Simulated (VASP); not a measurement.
# GaAs (F-43m) in VASP: single point with PBE+D3(BJ)

Aim: the single point of GaAs with PBE+D3(BJ).

Program: VASP 6.6.1. These are calculated values, not measurements. Logs are shortened: lines on timing, memory, paths and dates and some standing lists are left out, and cuts for length are marked.

**Measured values to compare with.**

From “Evidence of valence band perturbations in GaAsN/GaAs(001): A combined variable-angle spectroscopic ellipsometry and modulated photoreflectance investigation”, 2008, arxiv:0805.2212, for a bulk crystal of GaAs at 300 K: band gap 1.412 ± 0.01 eV (direct).

The results are compared with them further down.

### Step 1. The cell of the first run

The structure is cubic, space group F-43m (No. 216). The conventional cell has a = 5.654 Å, b = 5.654 Å, c = 5.654 Å, α = 90.00°, β = 90.00°, γ = 90.00°. Within 3.2 Å of Ga (site symmetry -43m) lie 4 As at 2.45 Å. Within 3.2 Å of As (site symmetry -43m) lie 4 Ga at 2.45 Å.

### Step 2. Single point, PBE+D3(BJ)

INCAR reads:

```
ALGO = Normal ; EDIFF = 1E-6
ENCUT = 500 ; GGA = PE
GGA_COMPAT = F ; ISIF = 2
ISMEAR = 0 ; IVDW = 12
LASPH = T ; LCHARG = F
LREAL = F ; LWAVE = F
NBANDS = 16 ; NELM = 120
PREC = Accurate ; SIGMA = 0.1
```

KPOINTS reads:

```
k-points
0
Gamma
  6 6 6
```

POSCAR reads:

```
GaAs
1.0
    0.0000000000      2.8268500000      2.8268500000
    2.8268500000      0.0000000000      2.8268500000
    2.8268500000      2.8268500000      0.0000000000
Ga As
1 1
Direct
    0.0000000000      0.0000000000      0.0000000000
    0.7500000000      0.7500000000      0.7500000000
```

Potentials or basis: VASP PAW PBE potentials, release 64 (Ga_d, As).

Command:

```bash
cat potpaw_PBE.64/Ga_d/POTCAR potpaw_PBE.64/As/POTCAR > POTCAR
mpirun -np 1 vasp_std > vasp.out
```

OUTCAR:

```text
EDIFF = 1E-6
   ENCUT = 500
   GGA = PE
   ISIF = 2
   ISMEAR = 0
   IVDW = 12
   LASPH = T
   LREAL = F
   NELM = 120
   PREC = Accurate
 IVDW          = 12

 ion  position               nearest neighbor table
   1  0.000  0.000  0.000-   2 2.45   2 2.45   2 2.45   2 2.45
   2  0.750  0.750  0.750-   1 2.45   1 2.45   1 2.45   1 2.45

  LATTYP: Found a face centered cubic cell.
 ALAT       =     5.6537000000

  Lattice vectors:

 A1 = (   0.0000000000,   2.8268500000,   2.8268500000)
 A2 = (   2.8268500000,   0.0000000000,   2.8268500000)
 A3 = (   2.8268500000,   2.8268500000,   0.0000000000)

Analysis of symmetry for initial positions (statically):
=====================================================================
 Subroutine PRICEL returns:
 Original cell was already a primitive cell.

 Routine SETGRP: Setting up the symmetry group for a
 face centered cubic supercell.

 Subroutine GETGRP returns: Found 24 space group operations
 (whereof 24 operations were pure point group operations)
 out of a pool of 48 trial point group operations.

The static configuration has the point symmetry T_d .

Analysis of symmetry for dynamics (positions and initial velocities):
=====================================================================
 Subroutine PRICEL returns:
 Original cell was already a primitive cell.

 Routine SETGRP: Setting up the symmetry group for a
 face centered cubic supercell.

 Subroutine GETGRP returns: Found 24 space group operations
 (whereof 24 operations were pure point group operations)
 out of a pool of 48 trial point group operations.

The dynamic configuration has the point symmetry T_d .

 Subroutine INISYM returns: Found 24 space group operations
 (whereof 24 operations are pure point group operations),
 and found     1 'primitive' translations

----------------------------------------------------------------------------------------

                                     Primitive cell

  volume of cell :      45.1792

  direct lattice vectors                    reciprocal lattice vectors
     0.000000000  2.826850000  2.826850000    -0.176875321  0.176875321  0.176875321
     2.826850000  0.000000000  2.826850000     0.176875321 -0.176875321  0.176875321
     2.826850000  2.826850000  0.000000000     0.176875321  0.176875321 -0.176875321

  length of vectors
     3.997769609  3.997769609  3.997769609     0.306357042  0.306357042  0.306357042

  position of ions in fractional coordinates (direct lattice)
     0.000000000  0.000000000  0.000000000
     0.750000000  0.750000000  0.750000000

  ion indices of the primitive-cell ions
   primitive index   ion index
                 1           1
                 2           2

----------------------------------------------------------------------------------------

 KPOINTS: k-points

Automatic generation of k-mesh.
 Grid dimensions read from file:
 generate k-points for:    6    6    6

 Generating k-lattice:

  Cartesian coordinates                     Fractional coordinates (reciprocal lattice)
    -0.029479220  0.029479220  0.029479220     0.166666667  0.000000000  0.000000000
     0.029479220 -0.029479220  0.029479220     0.000000000  0.166666667  0.000000000
     0.029479220  0.029479220 -0.029479220     0.000000000  0.000000000  0.166666667

  Length of vectors
     0.051059507  0.051059507  0.051059507

  Shift w.r.t. Gamma in fractional coordinates (k-lattice)
     0.000000000  0.000000000  0.000000000

 Subroutine IBZKPT returns following result:
 ===========================================

 Found     16 irreducible k-points:

 Following reciprocal coordinates:
            Coordinates               Weight
  0.000000  0.000000  0.000000      1.000000
  0.166667  0.000000  0.000000      8.000000
  0.333333  0.000000  0.000000      8.000000
  0.500000  0.000000  0.000000      4.000000
  0.166667  0.166667  0.000000      6.000000
  0.333333  0.166667  0.000000     24.000000
[... 8 lines left out ...]
 -0.333333  0.333333  0.166667     24.000000
 -0.333333  0.500000  0.166667     12.000000
   k-points           NKPTS =     16   k-points in BZ     NKDIM =     16   number of bands    NBANDS=     16
   number of dos      NEDOS =    301   number of ions     NIONS =      2
   total plane-waves  NPLWV =  27000
   dimension x,y,z NGX =    30 NGY =   30 NGZ =   30
   dimension x,y,z NGXF=    60 NGYF=   60 NGZF=   60
   ions per type =               1   1
   NGX,Y,Z   is equivalent  to a cutoff of  12.48, 12.48, 12.48 a.u.
   NGXF,Y,Z  is equivalent  to a cutoff of  24.95, 24.95, 24.95 a.u.
 SYSTEM =  unknown system
   PREC   = accura    normal or accurate (medium, high low for compatibility)
   ISTART =      0    job   : 0-new  1-cont  2-samecut
   ICHARG =      2    charge: 1-file 2-atom 10-const
   ISPIN  =      1    spin polarized calculation?
   LNONCOLLINEAR =      F non collinear calculations
   LSORBIT =      F    spin-orbit coupling
   LASPH  =      T    aspherical Exc in radial PAW
   ENCUT  =  500.0 eV  36.75 Ry    6.06 a.u.   7.29  7.29  7.29*2*pi/ulx,y,z
   NELM   =    120;   NELMIN=  2; NELMDL= -5     # of ELM steps
   EDIFF  = 0.1E-05   stopping-criterion for ELM
   LREAL  =      F    real-space projection
   EDIFFG = 0.1E-04   stopping-criterion for IOM
   NSW    =      0    number of steps for IOM
   IBRION =     -1    ionic relax: 0-MD 1-quasi-New 2-CG
   NFREE  =      0    steps in history (QN), initial steepest desc. (CG)
   ISIF   =      2    stress and relaxation
   ISYM   =      2    0-nonsym 1-usesym 2-fastsym
   POTIM  = 0.5000    time-step for ionic-motion
   TEBEG  =    0.0;   TEEND  =   0.0 temperature during run
   PSTRESS=    0.0 pullay stress
   NELECT =      18.0000    total number of electrons
   NUPDOWN=      -1.0000    fix difference up-down
   EMIN   =  10.00;   EMAX   =-10.00  energy-range for DOS
   EFERMI =   0.00;   METHOD = LEGACY
   ISMEAR =     0;   SIGMA  =   0.10  broadening in eV -4-tet -1-fermi 0-gaus
   EFERMI_NEDOS =   21; number of points for ismear=-14 and -15
   IALGO  =     38    algorithm
   IMIX   =      4    mixing-type and parameters
     AMIX     =   0.40;   BMIX     =  1.00
     AMIX_MAG =   1.60;   BMIX_MAG =  1.00
  volume/ion in A,a.u.               =      22.59       152.44
  Fermi-wavevector in a.u.,A,eV,Ry     =   1.204628  2.276417 19.743799  1.451128
  Thomas-Fermi vector in A             =   2.340347
   LORBIT       =      0    0 simple, 1 ext, 2 COOP (PROOUT), +10 PAW based schemes
   GGA     = PE    functional components
   LHFCALC =     F    Hartree Fock is set to
   AEXX    =    0.0000 exact exchange contribution
   IVDW    =    12    specifies the selected vdW correction
   LEPSILON=     F    determine dielectric tensor
   LRPA    =     F    only Hartree local field effects (RPA)
 non-spin polarized calculation
 Gauss-broadening in eV      SIGMA  =   0.10
  energy-cutoff  :      500.00
  volume of cell :       45.18
 maximum number of plane-waves:      1167
 NGX is ok and might be reduce to    30
   NGX = 15   NGY = 15   NGZ = 15

 number of electron      17.9999995 magnetization

 Free energy of the ion-electron system (eV)
  ---------------------------------------------------
  ext. energy  EPLUGINS =         0.00000000
  ---------------------------------------------------
  free energy    TOTEN  =        -8.22690889 eV

  energy without entropy =       -8.22690779  energy(sigma->0) =       -8.22690834

 E-fermi :   4.2094     XC(G=0):  -9.5835

 val. band max:        3.9404789486   @ k =   0.0000   0.0000   0.0000
 cond. band min:       4.4583956321   @ k =   0.0000   0.0000   0.0000
 fundamental gap:      0.5179166835
 Fermi energy:         4.2093849770

 k-point     1 :       0.0000    0.0000    0.0000
  band No.  band energies     occupation
      1     -10.8784      2.00000
      2     -10.8784      2.00000
      3     -10.8784      2.00000
      4     -10.7995      2.00000
      5     -10.7995      2.00000
      6      -8.7856      2.00000
[... 8 lines left out ...]
     15      14.0579      0.00000
     16      14.0579      0.00000

 k-point     2 :       0.1667    0.0000    0.0000
  band No.  band energies     occupation
      1     -10.9008      2.00000
      2     -10.8725      2.00000
      3     -10.8725      2.00000
      4     -10.7997      2.00000
      5     -10.7997      2.00000
      6      -8.4652      2.00000
[... 8 lines left out ...]
     15      12.9790      0.00000
     16      12.9790      0.00000

 k-point     3 :       0.3333    0.0000    0.0000
  band No.  band energies     occupation
      1     -10.9399      2.00000
      2     -10.8627      2.00000
      3     -10.8627      2.00000
      4     -10.7979      2.00000
      5     -10.7979      2.00000
      6      -7.6375      2.00000
[... 8 lines left out ...]
     15      13.6010      0.00000
     16      13.6010      0.00000

 k-point     4 :       0.5000    0.0000    0.0000
  band No.  band energies     occupation
      1     -10.9574      2.00000
      2     -10.8591      2.00000
      3     -10.8591      2.00000
      4     -10.7957      2.00000
      5     -10.7957      2.00000
      6      -7.0197      2.00000
[... 8 lines left out ...]
     15      15.8051      0.00000
     16      15.8051      0.00000
[... 172 lines left out ...]
 k-point    14 :       0.5000    0.3333    0.1667
  band No.  band energies     occupation
      1     -10.9633      2.00000
      2     -10.8514      2.00000
      3     -10.8446      2.00000
      4     -10.8099      2.00000
      5     -10.7935      2.00000
      6      -6.9742      2.00000
[... 8 lines left out ...]
     15      15.0587      0.00000
     16      17.0574      0.00000

 k-point    15 :      -0.3333    0.3333    0.1667
  band No.  band energies     occupation
      1     -10.9708      2.00000
      2     -10.8508      2.00000
      3     -10.8396      2.00000
      4     -10.8075      2.00000
      5     -10.7959      2.00000
      6      -6.4686      2.00000
[... 8 lines left out ...]
     15      16.1085      0.00000
     16      16.6581      0.00000

 k-point    16 :      -0.3333    0.5000    0.1667
  band No.  band energies     occupation
      1     -10.9797      2.00000
      2     -10.8427      2.00000
      3     -10.8335      2.00000
      4     -10.8144      2.00000
      5     -10.7924      2.00000
      6      -6.2351      2.00000
[... 8 lines left out ...]
     15      16.1479      0.00000
     16      17.2726      0.00000

------------------------ aborting loop because EDIFF is reached ----------------------------------------

 Edisp (eV)   -0.64970

 E8    (eV) :    -0.2901

  FORCE on cell =-STRESS in cart. coord.  units (eV):
  Direction    XX          YY          ZZ          XY          YZ          ZX
  --------------------------------------------------------------------------------------
  -------------------------------------------------------------------------------------
  Total       0.26832     0.26832     0.26832     0.00000     0.00000     0.00000
  in kB       9.51525     9.51525     9.51525     0.00000     0.00000     0.00000
  external pressure =        9.52 kB  Pullay stress =        0.00 kB

 VOLUME and BASIS-vectors are now :
 -----------------------------------------------------------------------------
  energy-cutoff  :      500.00
  volume of cell :       45.18
      direct lattice vectors                 reciprocal lattice vectors
     0.000000000  2.826850000  2.826850000    -0.176875321  0.176875321  0.176875321
     2.826850000  0.000000000  2.826850000     0.176875321 -0.176875321  0.176875321
     2.826850000  2.826850000  0.000000000     0.176875321  0.176875321 -0.176875321

 POSITION                                       TOTAL-FORCE (eV/Angst)
 -----------------------------------------------------------------------------------
      0.00000      0.00000      0.00000        -0.000000     -0.000000     -0.000000
      4.24027      4.24027      4.24027         0.000000      0.000000      0.000000
 -----------------------------------------------------------------------------------
    total drift:                                0.000000      0.000000      0.000000

  FREE ENERGIE OF THE ION-ELECTRON SYSTEM (eV)
  ---------------------------------------------------
  free  energy   TOTEN  =        -8.8766041203 eV

  energy  without entropy=       -8.8766030234  energy(sigma->0) =       -8.87660357
```

Wall time 20 s (1 thread of Intel Xeon 8481C, shared host); peak memory 0.17 GiB.

Results:

```
Free energy                : -8.8766 eV
Pressure                   : 1.0 GPa
Band gap on the k mesh     : 0.52 eV
Dispersion energy per atom : -0.325 eV
```

Caveat: semilocal functionals underestimate gaps, and a narrow one can read as zero.

### Step 3. Against experiment

Step 2. A measured gap of GaAs is 1.412 eV (direct; 300 K; “Evidence of valence band perturbations in GaAsN/GaAs(001): A combined variable-angle spectroscopic ellipsometry and modulated photoreflectance investigation”, 2008, arxiv:0805.2212); the calculated 0.52 eV misses it by -0.89 eV. 3 values of this kind are on record (1.412 to 1.51 eV); this one was drawn at random among those near their median, those with a stated uncertainty first. Spin-orbit coupling on As, Ga is left out. The value is that of PBE+D3(BJ) on a finite k mesh, which can miss the band edges, without temperature or zero-point motion. Semilocal functionals fall short of measured gaps as a rule.
